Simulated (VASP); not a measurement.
# K3Pd (Pm-3m) in VASP: relaxation of cell and atoms with PBEsol

Aim: the relaxation of cell and atoms of K3Pd with PBEsol.

Everything below comes from runs of VASP 6.6.1. Logs are shortened: lines on timing, memory, paths and dates and some standing lists are left out, and cuts for length are marked.

**1. The cell of the first run**

Symmetry: Pm-3m, No. 221, cubic system. The conventional cell has a = 5.445 Å, b = 5.445 Å, c = 5.445 Å, α = 90.00°, β = 90.00°, γ = 90.00°. Within 5.1 Å of K (site symmetry 4/mmm) lie 8 K at 3.85 Å and 4 Pd at 3.85 Å. Pd (site symmetry m-3m) has 12 K at 3.85 Å within 5.1 Å.

**2. Relaxation of cell and atoms, PBEsol**

INCAR

```
SYSTEM = K3Pd
PREC = Accurate ; ENCUT = 600
EDIFF = 1E-7 ; ISMEAR = 1
SIGMA = 0.1 ; LREAL = .FALSE.
LASPH = .TRUE. ; NELM = 100
ALGO = Normal ; ISIF = 3
LWAVE = .FALSE. ; LCHARG = .FALSE.
GGA = PS ; IBRION = 2
NSW = 80 ; EDIFFG = -0.02
```

KPOINTS

```
regular mesh
0
G
  8 8 8
  0 0 0
```

POSCAR

```
K3Pd
1.0
    5.4450130000      0.0000000000      0.0000000000
    0.0000000000      5.4450130000      0.0000000000
    0.0000000000      0.0000000000      5.4450130000
K Pd
3 1
Direct
    0.5000000000      0.5000000000      0.0000000000
    0.5000000000      0.0000000000      0.5000000000
    0.0000000000      0.5000000000      0.5000000000
    0.0000000000      0.0000000000      0.0000000000
```

Potentials or basis: VASP PAW PBE potentials, release 64 (K_sv, Pd).

Started as:

```
> cat potpaw_PBE.64/K_sv/POTCAR potpaw_PBE.64/Pd/POTCAR > POTCAR
> mpirun -np 1 vasp_std > vasp.out
```

OUTCAR:

```text
SYSTEM = K3Pd
   PREC = Accurate
   ENCUT = 600
   EDIFF = 1E-7
   ISMEAR = 1
   LREAL = .FALSE.
   LASPH = .TRUE.
   NELM = 100
   ISIF = 3
   GGA = PS
   IBRION = 2
   NSW = 80
   EDIFFG = -0.02

 ion  position               nearest neighbor table
   1  0.500  0.500  0.000-
   2  0.500  0.000  0.500-
   3  0.000  0.500  0.500-
   4  0.000  0.000  0.000-

  LATTYP: Found a simple cubic cell.
 ALAT       =     5.4450130000

  Lattice vectors:

 A1 = (   5.4450130000,   0.0000000000,   0.0000000000)
 A2 = (   0.0000000000,   5.4450130000,   0.0000000000)
 A3 = (   0.0000000000,   0.0000000000,   5.4450130000)

Analysis of symmetry for initial positions (statically):
=====================================================================
 Subroutine PRICEL returns:
 Original cell was already a primitive cell.

 Routine SETGRP: Setting up the symmetry group for a
 simple cubic supercell.

 Subroutine GETGRP returns: Found 48 space group operations
 (whereof 48 operations were pure point group operations)
 out of a pool of 48 trial point group operations.

The static configuration has the point symmetry O_h .

Analysis of symmetry for dynamics (positions and initial velocities):
=====================================================================
 Subroutine PRICEL returns:
 Original cell was already a primitive cell.

 Routine SETGRP: Setting up the symmetry group for a
 simple cubic supercell.

 Subroutine GETGRP returns: Found 48 space group operations
 (whereof 48 operations were pure point group operations)
 out of a pool of 48 trial point group operations.

The dynamic configuration has the point symmetry O_h .

 Subroutine INISYM returns: Found 48 space group operations
 (whereof 48 operations are pure point group operations),
 and found     1 'primitive' translations

----------------------------------------------------------------------------------------

                                     Primitive cell

  volume of cell :     161.4347

  direct lattice vectors                    reciprocal lattice vectors
     5.445013000  0.000000000  0.000000000     0.183654291  0.000000000  0.000000000
     0.000000000  5.445013000  0.000000000     0.000000000  0.183654291  0.000000000
     0.000000000  0.000000000  5.445013000     0.000000000  0.000000000  0.183654291

  length of vectors
[... 93 lines left out ...]
   ISYM   =      2    0-nonsym 1-usesym 2-fastsym
   POTIM  = 0.5000    time-step for ionic-motion
   TEBEG  =    0.0;   TEEND  =   0.0 temperature during run
   PSTRESS=    0.0 pullay stress
   NELECT =      37.0000    total number of electrons
   NUPDOWN=      -1.0000    fix difference up-down
   EMIN   =  10.00;   EMAX   =-10.00  energy-range for DOS
   EFERMI =   0.00;   METHOD = LEGACY
   ISMEAR =     1;   SIGMA  =   0.10  broadening in eV -4-tet -1-fermi 0-gaus
   EFERMI_NEDOS =   21; number of points for ismear=-14 and -15
   IALGO  =     38    algorithm
   IMIX   =      4    mixing-type and parameters
     AMIX     =   0.40;   BMIX     =  1.00
     AMIX_MAG =   1.60;   BMIX_MAG =  1.00
  volume/ion in A,a.u.               =      40.36       272.35
  Fermi-wavevector in a.u.,A,eV,Ry     =   1.001866  1.893253 13.656662  1.003736
  Thomas-Fermi vector in A             =   2.134316
   LORBIT       =      0    0 simple, 1 ext, 2 COOP (PROOUT), +10 PAW based schemes
   GGA     = PS    functional components
   LHFCALC =     F    Hartree Fock is set to
   AEXX    =    0.0000 exact exchange contribution
   IVDW    =     0    specifies the selected vdW correction
   LEPSILON=     F    determine dielectric tensor
   LRPA    =     F    only Hartree local field effects (RPA)
 conjugate gradient relaxation of ions
 non-spin polarized calculation
 Methfessel and Paxton  Order N= 1 SIGMA  =   0.10
  energy-cutoff  :      600.00
  volume of cell :      161.43
 maximum number of plane-waves:      5449
 NGX is ok and might be reduce to    48
   NGX = 21   NGY = 21   NGZ = 21

--------------------------------------- Ionic step        1  -------------------------------------------

 number of electron      36.9999997 magnetization

 Free energy of the ion-electron system (eV)
  ---------------------------------------------------
  ext. energy  EPLUGINS =         0.00000000
  ---------------------------------------------------
  free energy    TOTEN  =        -8.16930571 eV

  energy without entropy =       -8.16964076  energy(sigma->0) =       -8.16941739

------------------------ aborting loop because EDIFF is reached ----------------------------------------

  FORCE on cell =-STRESS in cart. coord.  units (eV):
  Direction    XX          YY          ZZ          XY          YZ          ZX
  --------------------------------------------------------------------------------------
  -------------------------------------------------------------------------------------
  Total       -0.7010140     -0.7010140     -0.7010140     -0.0000000      0.0000000     -0.0000000
  in kB       -6.9572964     -6.9572964     -6.9572964     -0.0000000      0.0000000     -0.0000000
  external PRESSURE =      -6.9572964 kB  Pullay stress =       0.0000000 kB
[... 101 lines left out ...]
--------------------------------------- Ionic step        4  -------------------------------------------

 number of electron      37.0000004 magnetization

 Free energy of the ion-electron system (eV)
  ---------------------------------------------------
  ext. energy  EPLUGINS =         0.00000000
  ---------------------------------------------------
  free energy    TOTEN  =        -8.19920643 eV

  energy without entropy =       -8.19889122  energy(sigma->0) =       -8.19910136

 E-fermi :   1.5140     XC(G=0):  -7.7960

 val. band max:        1.4989386419   @ k =   0.2500   0.0000   0.0000
 cond. band min:       1.5308979416   @ k =   0.3750   0.3750   0.0000
 fundamental gap:      0.0319592997
 Fermi energy:         1.5139765273

 k-point     1 :       0.0000    0.0000    0.0000
  band No.  band energies     occupation
      1     -30.0775      2.00000
      2     -30.0033      2.00000
      3     -30.0033      2.00000
      4     -13.8490      2.00000
      5     -13.8490      2.00000
      6     -13.8490      2.00000
[... 589 lines left out ...]
     21       2.5923     -0.00000
     22       3.7775      0.00000

 [... further k-points ...]

------------------------ aborting loop because EDIFF is reached ----------------------------------------

  FORCE on cell =-STRESS in cart. coord.  units (eV):
  Direction    XX          YY          ZZ          XY          YZ          ZX
  --------------------------------------------------------------------------------------
  -------------------------------------------------------------------------------------
  Total        0.0048553      0.0048553      0.0048553     -0.0000000     -0.0000000      0.0000000
  in kB        0.0524016      0.0524016      0.0524016     -0.0000000     -0.0000000      0.0000000
  external PRESSURE =       0.0524016 kB  Pullay stress =       0.0000000 kB
[... 19 lines left out ...]
  FREE ENERGIE OF THE ION-ELECTRON SYSTEM (eV)
  ---------------------------------------------------
  free  energy   TOTEN  =        -8.1992064349 eV

  energy  without entropy=       -8.1988912218  energy(sigma->0) =       -8.19910136

 reached required accuracy - stopping structural energy minimisation
```

CONTCAR:

```text
K3Pd
   1.00000000000000
     5.2949366916628433   -0.0000000000000000   -0.0000000000000000
    -0.0000000000000000    5.2949366916628433   -0.0000000000000000
     0.0000000000000000    0.0000000000000000    5.2949366916628433
  K               Pd
     3     1
Direct
     0.5000000000000000    0.5000000000000000    0.0000000000000000
     0.5000000000000000    0.0000000000000000    0.5000000000000000
     0.0000000000000000    0.5000000000000000    0.5000000000000000
     0.0000000000000000    0.0000000000000000    0.0000000000000000

  0.00000000E+00  0.00000000E+00  0.00000000E+00
  0.00000000E+00  0.00000000E+00  0.00000000E+00
  0.00000000E+00  0.00000000E+00  0.00000000E+00
  0.00000000E+00  0.00000000E+00  0.00000000E+00
```

It took 5.6 min on 1 thread of Intel Xeon 8481C, shared host; peak memory 0.44 GiB.

What came out:

| Quantity | Value |
| --- | --- |
| Free energy | -8.1992 eV |
| Relaxed volume | 37.11 Å³/atom |
| Relaxed cell | a = 5.295 Å, b = 5.295 Å, c = 5.295 Å, α = 90.00°, β = 90.00°, γ = 90.00° |
| Space group after relaxing (to 0.1 Å) | Pm-3m (No. 221) |
| Energy gained by relaxing | 7.5 meV/atom |
| Ionic steps | 4 |
| Pressure after relaxing | 0.0 GPa |
| Band gap on the k mesh | zero (an odd number of electrons rules out a gap without spin polarisation) |

The path:
| step | energy change (eV) | largest force (eV/Å) | pressure (GPa) | volume (Å³) |
| --- | --- | --- | --- | --- |
| 1 | 0.0000 | 0.0000 | -0.70 | 161.43 |
| 2 | -0.0153 | 0.0000 | -0.51 | 157.37 |
| 3 | -0.0295 | 0.0000 | -0.09 | 149.88 |
| 4 | -0.0299 | 0.0000 | 0.01 | 148.45 |

Final structure:
```yaml
crystal:
  lattice:
    - [5.29494, 0.00000, 0.00000]
    - [0.00000, 5.29494, 0.00000]
    - [0.00000, 0.00000, 5.29494]
  atoms:
    - { symbol: K, position: [0.50000, 0.50000, 0.00000] }
    - { symbol: K, position: [0.50000, 0.00000, 0.50000] }
    - { symbol: K, position: [0.00000, 0.50000, 0.50000] }
    - { symbol: Pd, position: [0.00000, 0.00000, 0.00000] }
```

Levels at points of the mesh, in eV from the Fermi level:
```tsv
k point	band 14	band 15	band 16	band 17	band 18	band 19	band 20	band 21	band 22
(0.00, 0.00, 0.00)	-1.47	-1.47	-1.30	-1.30	-1.30	0.09	2.82	2.82	2.88
(0.50, 0.00, 0.00)	-1.37	-1.27	-1.25	-1.25	-1.11	-1.03	1.39	2.37	2.37
(0.50, 0.50, 0.00)	-1.35	-1.25	-1.25	-1.12	-0.85	0.22	0.22	0.63	2.46
(0.50, 0.50, 0.50)	-1.45	-1.45	-1.14	-1.14	-0.86	1.57	1.57	1.57	1.61
```

Caveat: the PAW data sets were made with another functional, which shifts forces and pressure a little.

The gap in the log of VASP goes by the Fermi energy; the results here count the filled bands.